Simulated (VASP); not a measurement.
# A VASP study of YbOs (PBE): structure first, properties next, part 2 of 4

Wanted: the relaxed cell of YbOs and its properties. The cell is invented: it takes the structure of COD entry 1523885, YbPd (space group 221 there), with some of its atoms replaced by other elements, volume scaled by an estimate. It may not be a known or stable phase. Left out of this account: 2 further runs (phonons: its modes failed a check; elastic: elastic constants of a metal on too coarse a mesh).

VASP 6.6.1; PBE, spin-polarised from a ferromagnetic start; plane waves and PAW (Os, Yb); invented cell.

Still holding for the runs below: The k-mesh is coarse for a metal.

So far. Step 2 (Full relaxation (PBE)): It ends with forces that vanish by symmetry and a pressure of -0.07 GPa. The relaxed cell has a = 3.356 Å (conventional setting).

## 3. Second relaxation

A relaxation keeps the plane waves of the cell it began with, so it is repeated from the new cell, on a basis made for it.

The input, INCAR:

```
SYSTEM = YbOs
PREC = Accurate
ENCUT = 450
EDIFF = 1E-06
NELM = 100
ISMEAR = 1
SIGMA = 0.2
LREAL = .FALSE.
ALGO = Normal
GGA = PE
ISPIN = 2
MAGMOM = 1 1
LMAXMIX = 6
LORBIT = 11
LWAVE = .FALSE.
LCHARG = .FALSE.
IBRION = 2
NSW = 60
ISIF = 3
EDIFFG = -0.01
```

The input, POSCAR:

```
YbOs
1.0
    3.3560723770      0.0000000000      0.0000000000
    0.0000000000      3.3560723770      0.0000000000
    0.0000000000      0.0000000000      3.3560723770
Os Yb
1 1
Direct
    0.0000000000      0.0000000000      0.0000000000
    0.5000000000      0.5000000000      0.5000000000
```

The input, KPOINTS:

```
Automatic mesh
0
Gamma
7 7 7
0 0 0
```

PAW data sets: Os and Yb (PBE family, release 64).

Run with:

```console
> mpirun -np 1 vasp_std
```

The log of the run:

```text
[... set-up lines as in an earlier step ...]
 entering main loop
       N       E                     dE             d eps       ncg     rms          rms(c)
DAV:   1     0.171719929489E+03    0.17172E+03   -0.11078E+04  2276   0.879E+03
DAV:   2     0.134366739725E+02   -0.15828E+03   -0.14979E+03  2143   0.782E+02
DAV:   3    -0.104929545639E+02   -0.23930E+02   -0.22151E+02  2345   0.157E+02
DAV:   4    -0.150555192219E+02   -0.45626E+01   -0.44979E+01  3204   0.542E+01
DAV:   5    -0.153888105255E+02   -0.33329E+00   -0.32725E+00  2870   0.165E+01    0.577E+01
DAV:   6    -0.221623693253E+02   -0.67736E+01   -0.85605E+01  1801   0.586E+02    0.206E+02
DAV:   7    -0.213436018558E+02    0.81877E+00   -0.35422E+00  2677   0.228E+01    0.199E+02
DAV:   8    -0.211088672442E+02    0.23473E+00   -0.25179E-01  3108   0.391E+00    0.184E+02
DAV:   9    -0.146888824422E+02    0.64200E+01   -0.99419E+00  2438   0.976E+01    0.916E+01
DAV:  10    -0.157480754614E+02   -0.10592E+01   -0.13394E+01  3033   0.262E+02    0.412E+01
DAV:  11    -0.145128822960E+02    0.12352E+01   -0.12259E+01  2174   0.135E+02    0.297E+01
DAV:  12    -0.142254035061E+02    0.28748E+00   -0.69724E-01  3098   0.534E+01    0.207E+01
DAV:  13    -0.143429171342E+02   -0.11751E+00   -0.18402E-01  3040   0.163E+01    0.218E+01
DAV:  14    -0.142464950509E+02    0.96422E-01   -0.44398E-02  2872   0.176E+01    0.243E+01
DAV:  15    -0.141915001404E+02    0.54995E-01   -0.17573E-02  2627   0.119E+01    0.269E+01
DAV:  16    -0.141047207763E+02    0.86779E-01   -0.88044E-02  2113   0.291E+01    0.375E+01
DAV:  17    -0.141051261973E+02   -0.40542E-03   -0.20299E-02  2843   0.205E+00    0.398E+01
DAV:  18    -0.140981202768E+02    0.70059E-02   -0.32102E-03  2979   0.330E+00    0.404E+01
DAV:  19    -0.140988844680E+02   -0.76419E-03   -0.50840E-04  3107   0.243E-01    0.406E+01
DAV:  20    -0.140881714017E+02    0.10713E-01   -0.65831E-03  2850   0.473E+00    0.377E+01
DAV:  21    -0.140853905964E+02    0.27808E-02   -0.32999E-03  2939   0.794E-01    0.344E+01
DAV:  22    -0.140843826715E+02    0.10079E-02   -0.39582E-03  2705   0.407E+00    0.310E+01
DAV:  23    -0.140847473867E+02   -0.36472E-03   -0.32461E-03  2453   0.396E+00    0.263E+01
DAV:  24    -0.140902916609E+02   -0.55443E-02   -0.25584E-02  2850   0.901E+00    0.837E+00
DAV:  25    -0.140844361713E+02    0.58555E-02   -0.10027E-02  2619   0.625E+00    0.333E+00
DAV:  26    -0.140846470800E+02   -0.21091E-03   -0.11212E-03  2913   0.143E+00    0.136E+00
DAV:  27    -0.140840515948E+02    0.59549E-03   -0.85508E-04  3068   0.132E+00    0.430E-01
DAV:  28    -0.140840533488E+02   -0.17540E-05   -0.14510E-04  3051   0.434E-01    0.208E-01
DAV:  29    -0.140840261851E+02    0.27164E-04   -0.57208E-05  2971   0.264E-01    0.285E-01
DAV:  30    -0.140840216598E+02    0.45252E-05   -0.12707E-05  2315   0.189E-01    0.149E-01
DAV:  31    -0.140840215550E+02    0.10486E-06   -0.30238E-06  1655   0.558E-02
   1 F= -.14084022E+02 E0= -.14092334E+02  d E =-.140840E+02  mag=     0.0012
 curvature:   0.00 expect dE= 0.000E+00 dE for cont linesearch  0.000E+00
 trial: gam= 0.00000 g(F)=  0.000E+00 g(S)=  0.117E-03 ort = 0.000E+00 (trialstep = 0.100E+01)
 search vector abs. value=  0.117E-03
 bond charge predicted
       N       E                     dE             d eps       ncg     rms          rms(c)
DAV:   1    -0.141092771549E+02   -0.25255E-01   -0.95775E-02  2530   0.157E+01    0.245E+00
DAV:   2    -0.151990456666E+02   -0.10898E+01   -0.31858E+00  1964   0.119E+02    0.138E+01
DAV:   3    -0.140876935294E+02    0.11114E+01   -0.24315E+00  1848   0.742E+01    0.112E+00
DAV:   4    -0.140870553567E+02    0.63817E-03   -0.26634E-02  2626   0.332E+00    0.775E-01
DAV:   5    -0.140858194842E+02    0.12359E-02   -0.24514E-03  3250   0.131E+00    0.620E-01
DAV:   6    -0.140842519131E+02    0.15676E-02   -0.12584E-03  3020   0.214E+00    0.421E-01
DAV:   7    -0.140836560654E+02    0.59585E-03   -0.89543E-04  3200   0.169E+00    0.275E-01
DAV:   8    -0.140836239530E+02    0.32112E-04   -0.71997E-04  3126   0.147E+00    0.155E-01
DAV:   9    -0.140836462880E+02   -0.22335E-04   -0.26016E-04  2904   0.250E-01    0.106E-01
DAV:  10    -0.140836347475E+02    0.11541E-04   -0.27926E-05  3124   0.298E-01    0.652E-02
DAV:  11    -0.140836349061E+02   -0.15857E-06   -0.67492E-06  2357   0.371E-02
   2 F= -.14083635E+02 E0= -.14092042E+02  d E =0.386649E-03  mag=     0.0000
[... from here on, the cycles between the ionic steps are left out ...]
   3 F= -.14083977E+02 E0= -.14092256E+02  d E =0.446460E-04  mag=    -0.0000
   4 F= -.14084016E+02 E0= -.14092287E+02  d E =0.576653E-05  mag=    -0.0000
   5 F= -.14084020E+02 E0= -.14092318E+02  d E =0.140838E-05  mag=    -0.0000
   6 F= -.14084021E+02 E0= -.14092309E+02  d E =0.102888E-05  mag=    -0.0000
   7 F= -.14084021E+02 E0= -.14092309E+02  d E =0.643605E-06  mag=    -0.0000
   8 F= -.14084021E+02 E0= -.14092296E+02  d E =0.357129E-06  mag=    -0.0000
   9 F= -.14084021E+02 E0= -.14092302E+02  d E =0.425816E-06  mag=     0.0000
  10 F= -.14084021E+02 E0= -.14092307E+02  d E =0.457668E-06  mag=    -0.0000
  11 F= -.14084021E+02 E0= -.14092309E+02  d E =0.456066E-06  mag=    -0.0000
  12 F= -.14084021E+02 E0= -.14092311E+02  d E =0.447038E-06  mag=    -0.0000
  13 F= -.14084021E+02 E0= -.14092311E+02  d E =0.445450E-06  mag=    -0.0000
  14 F= -.14084021E+02 E0= -.14092311E+02  d E =0.446095E-06  mag=     0.0000
  15 F= -.14084021E+02 E0= -.14092310E+02  d E =0.448837E-06  mag=     0.0000
  16 F= -.14084021E+02 E0= -.14092309E+02  d E =0.449126E-06  mag=     0.0000
  17 F= -.14084021E+02 E0= -.14092309E+02  d E =0.449405E-06  mag=     0.0000
  18 F= -.14084110E+02 E0= -.14092287E+02  d E =-.889492E-04  mag=    -0.0000
 ZBRENT: can't locate minimum, use default step
 trial-energy change:   -0.000089  1 .order   -0.000267   -0.000094   -0.000440
 step:   0.9314(harm=  0.9314)  dis= 0.00000  next Energy=   -14.087163 (dE=-0.314E-02)
 bond charge predicted
       N       E                     dE             d eps       ncg     rms          rms(c)
DAV:   1    -0.141336829733E+02   -0.49573E-01   -0.17573E-01  2555   0.203E+01    0.352E+00
DAV:   2    -0.154449396131E+02   -0.13113E+01   -0.58309E+00  1897   0.176E+02    0.219E+01
DAV:   3    -0.143455918350E+02    0.10993E+01   -0.82094E-01  2048   0.995E+01    0.783E+00
DAV:   4    -0.140870345187E+02    0.25856E+00   -0.74992E-01  2496   0.867E+01    0.130E+00
DAV:   5    -0.140841579378E+02    0.28766E-02   -0.51812E-02  3064   0.670E+00    0.111E+00
DAV:   6    -0.140840512030E+02    0.10673E-03   -0.53551E-03  3272   0.170E+00    0.106E+00
DAV:   7    -0.140844309039E+02   -0.37970E-03   -0.23140E-03  2738   0.302E+00    0.819E-01
DAV:   8    -0.140847766462E+02   -0.34574E-03   -0.82412E-04  3219   0.669E-01    0.419E-01
DAV:   9    -0.140847275426E+02    0.49104E-04   -0.25539E-04  3082   0.214E-01    0.338E-01
DAV:  10    -0.140843257481E+02    0.40179E-03   -0.18857E-04  2396   0.105E+00    0.220E-01
DAV:  11    -0.140841024724E+02    0.22328E-03   -0.22615E-04  2362   0.111E+00    0.869E-02
DAV:  12    -0.140840770105E+02    0.25462E-04   -0.76215E-05  3227   0.423E-01    0.842E-02
DAV:  13    -0.140840772429E+02   -0.23239E-06   -0.15906E-05  2572   0.879E-02    0.557E-02
DAV:  14    -0.140840773557E+02   -0.11274E-06   -0.31314E-06  1288   0.839E-02
  19 F= -.14084077E+02 E0= -.14092157E+02  d E =-.562501E-04  mag=     0.0000
 curvature:  -0.33 expect dE=-0.130E-05 dE for cont linesearch -0.130E-05
 trial: gam=-0.08981 g(F)=  0.298E-62 g(S)=  0.401E-05 ort = 0.402E-04 (trialstep = 0.373E+00)
 search vector abs. value=  0.400E-07
 reached required accuracy - stopping structural energy minimisation
```

Elapsed: 1.7 min, on 1 MPI rank of Intel Xeon 6975P-C (Granite Rapids), shared host; peak memory 0.18 GiB.

Parts of OUTCAR (step 3):

```text
  LATTYP: Found a simple cubic cell.
 ALAT       =     3.3560723770

The static configuration has the point symmetry O_h .

 Found     20 irreducible k-points:

   ENCUT  =  450.0 eV  33.07 Ry    5.75 a.u.   5.80  5.80  5.80*2*pi/ulx,y,z

   NELECT =      32.0000    total number of electrons

 E-fermi :   4.3456

 spin component 1
 k-point     1 :       0.0000    0.0000    0.0000
  band No.  band energies     occupation
    ...
     13       3.8325      1.00086
     14       3.8325      1.00086
     15       3.9311      1.00628
     16       3.9311      1.00628
     17       3.9311      1.00628
     18       8.9671      0.00000
     19       8.9671      0.00000
     20      13.2646      0.00000
     21      13.2646      0.00000

 k-point     2 :       0.1429    0.0000    0.0000
  band No.  band energies     occupation
    ...
     13       3.8149      1.00057
     14       3.8149      1.00057
     15       4.1163      1.03441
     16       4.1163      1.03441
     17       4.2229      0.92601
     18       8.4582      0.00000
     19       8.9863      0.00000
     20      11.0837      0.00000
     21      11.0837      0.00000

 k-point     3 :       0.2857    0.0000    0.0000
  band No.  band energies     occupation
    ...
     12       3.8475      1.00121
     13       3.8475      1.00121
     14       3.8958      1.00329
     15       4.2816      0.75628
     16       4.2816      0.75628
     17       4.6115     -0.03401
     18       7.3327     -0.00000
     19       7.9389     -0.00000
     20       9.3655      0.00000
     21       9.3655      0.00000

 k-point     4 :       0.4286    0.0000    0.0000
  band No.  band energies     occupation
    ...
     10       3.3483      1.00000
     11       3.6950      1.00002
     12       3.8776      1.00230
     13       3.8776      1.00230
     14       4.0612      1.03093
     15       4.3840      0.34096
     16       4.3840      0.34096
     17       4.8927     -0.00038
     18       6.3185     -0.00000
     19       6.3536     -0.00000
    ...

  Total       -0.0074462     -0.0074462     -0.0074462     -0.0000000      0.0000000     -0.0000000
  in kB       -0.3172040     -0.3172040     -0.3172040     -0.0000000      0.0000000     -0.0000000
  external PRESSURE =      -0.3172040 kB  Pullay stress =       0.0000000 kB

  energy-cutoff  :      450.00
  volume of cell :       37.61
      direct lattice vectors                 reciprocal lattice vectors
     3.350444628 -0.000000000 -0.000000000     0.298467849 -0.000000000  0.000000000
     0.000000000  3.350444628 -0.000000000     0.000000000  0.298467849 -0.000000000
    -0.000000000  0.000000000  3.350444628     0.000000000  0.000000000  0.298467849

 POSITION                                       TOTAL-FORCE (eV/Angst)
 -----------------------------------------------------------------------------------
      0.00000      0.00000      0.00000         0.000000      0.000000      0.000000
      1.67522      1.67522      1.67522        -0.000000     -0.000000      0.000000
 -----------------------------------------------------------------------------------
    total drift:                                0.000000     -0.000000     -0.000000

  FREE ENERGIE OF THE ION-ELECTRON SYSTEM (eV)
  ---------------------------------------------------
  free  energy   TOTEN  =       -14.0840773557 eV

  energy  without entropy=      -14.1083150854  energy(sigma->0) =      -14.09215660

 total charge
# of ion       s       p       d       f       tot
--------------------------------------------------
    1        0.650   0.311   6.107   0.000   7.069
    2        2.218   6.119   0.689  13.365  22.390
--------------------------------------------------
tot          2.868   6.430   6.796  13.365  29.459

 magnetization (x)
# of ion       s       p       d       f       tot
--------------------------------------------------
    1        0.000   0.000  -0.000   0.000  -0.000
    2       -0.000  -0.000   0.000  -0.000  -0.000
--------------------------------------------------
tot         -0.000  -0.000   0.000  -0.000  -0.000

[... 5 parts as in an earlier step ...]

[... 5 further parts left out ...]
```

CONTCAR:

```
YbOs
   1.00000000000000
     3.3504446278499578   -0.0000000000000000   -0.0000000000000000
     0.0000000000000000    3.3504446278499578   -0.0000000000000000
    -0.0000000000000000    0.0000000000000000    3.3504446278499578
  Os              Yb
     1     1
Direct
     0.0000000000000000    0.0000000000000000    0.0000000000000000
     0.5000000000000000    0.5000000000000000    0.5000000000000000
```

Step by step:

| step | energy less that of the first step (eV) | largest force (eV/Å) | pressure (GPa) | volume (Å³) |
| --- | --- | --- | --- | --- |
| 1 | 0.0000 | 0.0000 | 0.17 | 37.80 |
| 2 | 0.0004 | 0.0000 | -1.56 | 37.91 |
| 3 | 0.0000 | 0.0000 | -1.17 | 37.82 |
| 4 | 0.0000 | 0.0000 | -0.72 | 37.80 |
| 5 | 0.0000 | 0.0000 | -0.17 | 37.80 |
| 6 | 0.0000 | 0.0000 | -0.34 | 37.80 |
| 7 | 0.0000 | 0.0000 | -0.33 | 37.80 |
| 8 | 0.0000 | 0.0000 | -0.72 | 37.80 |
| 9 | 0.0000 | 0.0000 | -0.54 | 37.80 |
| 10 | 0.0000 | 0.0000 | -0.39 | 37.80 |
| 11 | 0.0000 | 0.0000 | -0.33 | 37.80 |
| 12 | 0.0000 | 0.0000 | -0.27 | 37.80 |
| 13 | 0.0000 | 0.0000 | -0.26 | 37.80 |
| 14 | 0.0000 | 0.0000 | -0.27 | 37.80 |
| 15 | 0.0000 | 0.0000 | -0.30 | 37.80 |
| 16 | 0.0000 | 0.0000 | -0.31 | 37.80 |
| 17 | 0.0000 | 0.0000 | -0.32 | 37.80 |
| 18 | -0.0001 | 0.0000 | -1.48 | 37.75 |
| 19 | -0.0001 | 0.0000 | -0.03 | 37.61 |

| conventional cell, symmetrised | before | after | change |
| --- | --- | --- | --- |
| a (Å) | 3.356 | 3.350 | -0.2 % |
| b (Å) | 3.356 | 3.350 | -0.2 % |
| c (Å) | 3.356 | 3.350 | -0.2 % |
| volume (Å³/atom) | 18.90 | 18.81 | -0.5 % |

The relaxed structure:

```xyz
2
Lattice="3.3504 0.0000 0.0000 0.0000 3.3504 0.0000 0.0000 0.0000 3.3504" Properties=species:S:1:pos:R:3 pbc="T T T"
Os    0.0000    0.0000    0.0000
Yb    1.6752    1.6752    1.6752
```

This step gave:

```yaml
free_energy_toten: -14.08 eV
energy_at_zero_smearing: -14.09 eV
fermi_energy: 4.346 eV
pressure: -0.03172 GPa
scf_cycles_over_all_ionic_steps: 120
```

It ends with forces that vanish by symmetry and a pressure of -0.03 GPa.

[end of part 2 of 4]

[Lines on the potential files, build, host, timing and source positions are cut from VASP's logs without a mark.]

[Logs are printed without paths, hosts, clocks, repeated set-up lines and the standing remarks that a program may print on its own settings, such as how far it seeks lower states.]

[Hosts, paths, dates, database ids (printed as entryN), source tags and the programs' standing remarks are cut or masked in the printed files.]

[A measured line is paired with the nearest computed mode of its activity, which favours agreement.]

[In band tables of VASP the shares of atoms and orbitals are scaled to a sum of 1 inside the atoms' spheres.]
